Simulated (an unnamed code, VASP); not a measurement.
# Cross-check of BaLiF3 (Pm-3m) between VASP and the unnamed code, part 2 of 2

Wanted: the spread between two codes on one cell, functional and k mesh. The cell is taken from a series of runs on this material, whose earlier steps may have relaxed, scaled, displaced or heated it; both programs get it as it stands.

VASP 6.6.1 and the unnamed code.

So far. Step 2 (unnamed code: single point, HSE06): The run ends at a pressure of 2.30 GPa.

## Step 3: VASP: single point, HSE06

Level of this step: HSE06; plane waves and PAW (Ba_sv, Li_sv, F) (VASP).

The same cell, functional, mesh and smearing now go to VASP, with its own data sets.

Lines of VASP's logs that name or quote its potential files are left out.

The run reads the wave functions of an earlier VASP run, which isn't shown here.

The input, INCAR:

```
SYSTEM = BaLiF3
PREC = Accurate
ENCUT = 650
EDIFF = 1E-06
NELM = 100
ISMEAR = -1
SIGMA = 0.01
LREAL = .FALSE.
ALGO = Normal
LHFCALC = .TRUE.
AEXX = 0.25
GGA = PE
HFSCREEN = 0.208
LASPH = .TRUE.
NBANDS = 23
PRECFOCK = Fast
LORBIT = 11
LWAVE = .FALSE.
LCHARG = .FALSE.
KPAR = 8
ISIF = 2
```

The input, POSCAR:

```
BaLiF3
1.0
    3.9585336386      0.0000000000      0.0000000000
    0.0000000000      3.9585336386      0.0000000000
    0.0000000000      0.0000000000      3.9585336386
Ba Li F
1 1 3
Direct
    0.0000000000      0.0000000000      0.0000000000
    0.5000000000      0.5000000000      0.5000000000
    0.0000000000      0.5000000000      0.5000000000
    0.5000000000      0.5000000000      0.0000000000
    0.5000000000      0.0000000000      0.5000000000
```

The input, KPOINTS:

```
Automatic mesh
0
Gamma
5 5 5
0 0 0
```

The projector-augmented-wave data sets are Ba_sv, Li_sv and F (PBE family, release 64).

Run with:

```bash
> mpirun -np 8 vasp_std
```

Numbers of over 12 decimals in the logs are rounded to 6 here.

The log of the run:

```text
[banner, memory and clock lines left out]
running    8 mpi-ranks, on    1 nodes
 distrk:  each k-point on    1 cores,    8 groups
 distr:  one band on    1 cores,    1 groups

 POSCAR found type information on POSCAR BaLiF
 POSCAR found :  3 types and       5 ions
|                                                                             |
|           W    W    AA    RRRRR   N    N  II  N    N   GGGG   !!!           |
|           W    W   A  A   R    R  NN   N  II  NN   N  G    G  !!!           |
|           W    W  A    A  R    R  N N  N  II  N N  N  G       !!!           |
|           W WW W  AAAAAA  RRRRR   N  N N  II  N  N N  G  GGG   !            |
|           WW  WW  A    A  R   R   N   NN  II  N   NN  G    G                |
|           W    W  A    A  R    R  N    N  II  N    N   GGGG   !!!           |
|                                                                             |
|     For optimal performance we recommend to set                             |
|       NCORE = 2 up to number-of-cores-per-socket                            |
|     NCORE specifies how many cores store one orbital (NPAR=cpu/NCORE).      |
|     This setting can greatly improve the performance of VASP for DFT.       |
|     The default, NCORE=1 might be grossly inefficient on modern             |
|     multi-core architectures or massively parallel machines. Do your        |
|     Unfortunately you need to use the default for GW and RPA                |
|     calculations (for HF NCORE is supported but not extensively tested      |
|     yet).                                                                   |
|                                                                             |

 LDA part: xc-table for (Slater+PW92), standard interpolation
 found WAVECAR, reading the header
 POSCAR, INCAR and KPOINTS ok, starting setup
 FFT: planning ... GRIDC
 FFT: planning ... GRID_SOFT
 FFT: planning ... GRID
 reading WAVECAR
 the WAVECAR file was read successfully
 initial charge from wavefunction
 entering main loop
       N       E                     dE             d eps       ncg     rms          rms(c)
DAV:   1    -0.316932475720E+02   -0.31693E+02   -0.50326E-01   460   0.767E+00    0.695E-01
DAV:   2    -0.316895411164E+02    0.37065E-02   -0.67273E-02   584   0.214E+00    0.382E-01
DAV:   3    -0.316870501645E+02    0.24910E-02   -0.92076E-03   601   0.734E-01    0.278E-01
DAV:   4    -0.316865490768E+02    0.50109E-03   -0.61482E-04   601   0.209E-01    0.169E-01
DAV:   5    -0.316862869449E+02    0.26213E-03   -0.27165E-04   609   0.145E-01    0.863E-02
DAV:   6    -0.316862155334E+02    0.71412E-04   -0.60680E-05   705   0.726E-02    0.474E-02
DAV:   7    -0.316861919816E+02    0.23552E-04   -0.13592E-05   665   0.355E-02    0.287E-02
DAV:   8    -0.316861852197E+02    0.67619E-05   -0.49792E-06   617   0.223E-02    0.175E-02
DAV:   9    -0.316861836237E+02    0.15960E-05   -0.15482E-06   434   0.135E-02    0.106E-02
DAV:  10    -0.316861833839E+02    0.23984E-06   -0.76613E-07   349   0.927E-03
   1 F= -.31686183E+02 E0= -.31686183E+02  d E =-.144068E-11
```

OUTCAR, selected parts (step 3):

```text
ion  position               nearest neighbor table
   1  0.000  0.000  0.000-   3 2.80   4 2.80   5 2.80   3 2.80   5 2.80   3 2.80   4 2.80   3 2.80
                             4 2.80   5 2.80   5 2.80   4 2.80   2 3.43   2 3.43   2 3.43   2 3.43
   2  0.500  0.500  0.500-   3 1.98   4 1.98   5 1.98   4 1.98   5 1.98   3 1.98   1 3.43   1 3.43
                             1 3.43   1 3.43   1 3.43   1 3.43   1 3.43   1 3.43
   3  0.000  0.500  0.500-   2 1.98   2 1.98   1 2.80   1 2.80   1 2.80   1 2.80
   4  0.500  0.500  0.000-   2 1.98   2 1.98   1 2.80   1 2.80   1 2.80   1 2.80
   5  0.500  0.000  0.500-   2 1.98   2 1.98   1 2.80   1 2.80   1 2.80   1 2.80

  LATTYP: Found a simple cubic cell.
 ALAT       =     3.9585336386

 Subroutine GETGRP returns: Found 48 space group operations
 (whereof 48 operations were pure point group operations)

The static configuration has the point symmetry O_h .

 Found     10 irreducible k-points:

   k-points           NKPTS =     10   k-points in BZ     NKDIM =    125   number of bands    NBANDS=     23

   dimension x,y,z NGX =    36 NGY =   36 NGZ =   36
   dimension x,y,z NGXF=    72 NGYF=   72 NGZF=   72

   ENCUT  =  650.0 eV  47.77 Ry    6.91 a.u.   8.23  8.23  8.23*2*pi/ulx,y,z

   NELECT =      34.0000    total number of electrons

 k-points in reciprocal lattice and weights: Automatic mesh
   0.00000000  0.00000000  0.00000000       0.008
   0.20000000  0.00000000  0.00000000       0.048
   0.40000000  0.00000000  0.00000000       0.048
   0.20000000  0.20000000  0.00000000       0.096
   0.40000000  0.20000000  0.00000000       0.192
   0.40000000  0.40000000  0.00000000       0.096
   0.20000000  0.20000000  0.20000000       0.064
   0.40000000  0.20000000  0.20000000       0.192
   0.40000000  0.40000000  0.20000000       0.192
   0.40000000  0.40000000  0.40000000       0.064

  exchange ACFDT corr.  =         0.00000000  see jH, gK, PRB 81, 115126

 average (electrostatic) potential at core
       1 -32.3678       2 -54.5915       3 -68.9517       4 -68.9517       5 -68.9517

 E-fermi :  -1.7416

 k-point     1 :       0.0000    0.0000    0.0000
  band No.  band energies     occupation
    ...
     13      -2.8818      2.00000
     14      -2.8818      2.00000
     15      -1.9726      2.00000
     16      -1.9726      2.00000
     17      -1.9726      2.00000
     18       6.7418      0.00000
     19       6.7418      0.00000
     20       8.5778      0.00000
     21      10.1901      0.00000
     22      10.1901      0.00000
    ...

 k-point     2 :       0.2000    0.0000    0.0000
  band No.  band energies     occupation
    ...
     13      -2.9473      2.00000
     14      -2.9473      2.00000
     15      -2.3347      2.00000
     16      -2.1050      2.00000
     17      -2.1050      2.00000
     18       7.2407      0.00000
     19       7.4889      0.00000
     20       9.4520      0.00000
     21      10.3337      0.00000
     22      10.5567      0.00000
    ...

 k-point     3 :       0.4000    0.0000    0.0000
  band No.  band energies     occupation
    ...
     13      -2.9844      2.00000
     14      -2.8503      2.00000
     15      -2.8503      2.00000
     16      -2.4092      2.00000
     17      -2.4092      2.00000
     18       8.1027      0.00000
     19       8.7090      0.00000
     20      10.5943      0.00000
     21      11.1265      0.00000
     22      11.1265      0.00000
    ...

  Total        1.0990368      1.0990368      1.0990368     -0.0000000      0.0000000     -0.0000000
  in kB       28.3870204     28.3870204     28.3870204     -0.0000000      0.0000000     -0.0000000
  external PRESSURE =      28.3870204 kB  Pullay stress =       0.0000000 kB

  energy-cutoff  :      650.00
  volume of cell :       62.03
      direct lattice vectors                 reciprocal lattice vectors
     3.958533639  0.000000000  0.000000000     0.252618796  0.000000000  0.000000000
     0.000000000  3.958533639  0.000000000     0.000000000  0.252618796  0.000000000
     0.000000000  0.000000000  3.958533639     0.000000000  0.000000000  0.252618796

 POSITION                                       TOTAL-FORCE (eV/Angst)
 -----------------------------------------------------------------------------------
      0.00000      0.00000      0.00000         0.000000      0.000000      0.000000
      1.97927      1.97927      1.97927         0.000000      0.000000      0.000000
      0.00000      1.97927      1.97927         0.000000      0.000000      0.000000
      1.97927      1.97927      0.00000         0.000000      0.000000      0.000000
      1.97927      0.00000      1.97927         0.000000      0.000000      0.000000
 -----------------------------------------------------------------------------------
    total drift:                                0.000000     -0.000000      0.000000

  FREE ENERGIE OF THE ION-ELECTRON SYSTEM (eV)
  ---------------------------------------------------
  free  energy   TOTEN  =       -31.6861833839 eV

  energy  without entropy=      -31.6861833839  energy(sigma->0) =      -31.68618338

 total charge
# of ion       s       p       d       tot
------------------------------------------
    1        1.994   5.657   0.191   7.842
    2        2.018   0.056   0.000   2.074
    3        1.738   4.425   0.000   6.163
    4        1.738   4.425   0.000   6.163
    5        1.738   4.425   0.000   6.163
--------------------------------------------------
tot          9.225  18.988   0.191  28.403

[... 3 further parts left out ...]
```

Harder data sets than Ba_sv exist (the GW ones), and pressures, volumes and forces can shift noticeably with them.

## Step 4: Side by side

Known differences besides the potentials themselves: exact exchange at q = 0 is treated differently, which shows on coarse meshes; VASP keeps PBE cores, the unnamed code makes them for the functional; the cutoff is 420 eV in the unnamed code and 650 eV in VASP; VASP takes a coarser grid for exact exchange (PRECFOCK = Fast). Total energies have different zeros and are not compared.

Compared:

```tsv
quantity	unnamed code	VASP	difference
pressure (GPa)	2.30	2.84	-0.54
gap on the k mesh (eV)	8.780	8.714	+0.066
```

A gap on the mesh is an upper bound, since the band edges may lie between its points.

## Step 5: What came out

| Property | Result |
| --- | --- |
| difference in gap on the k mesh (single point, HSE06) | 0.066 eV |
| difference in pressure (single point, HSE06) | -0.54 GPa |

**Reading.** The difference in gap on the k mesh is 0.066 eV (single point, HSE06), within the 0.08 eV picked in this series as the mark of a large difference. How closely two codes agree says nothing of how well the functional describes the real material.

[Lines on the potential files, build, host, timing and source positions are cut from VASP's logs without a mark.]

[Logs are printed without paths, hosts, clocks, repeated set-up lines and the standing remarks that a program may print on its own settings, such as how far it seeks lower states.]

[Hosts, paths, dates, database ids (printed as entryN), source tags and the programs' standing remarks are cut or masked in the printed files.]

[VASP runs that did not converge can be left out without a line of their own.]
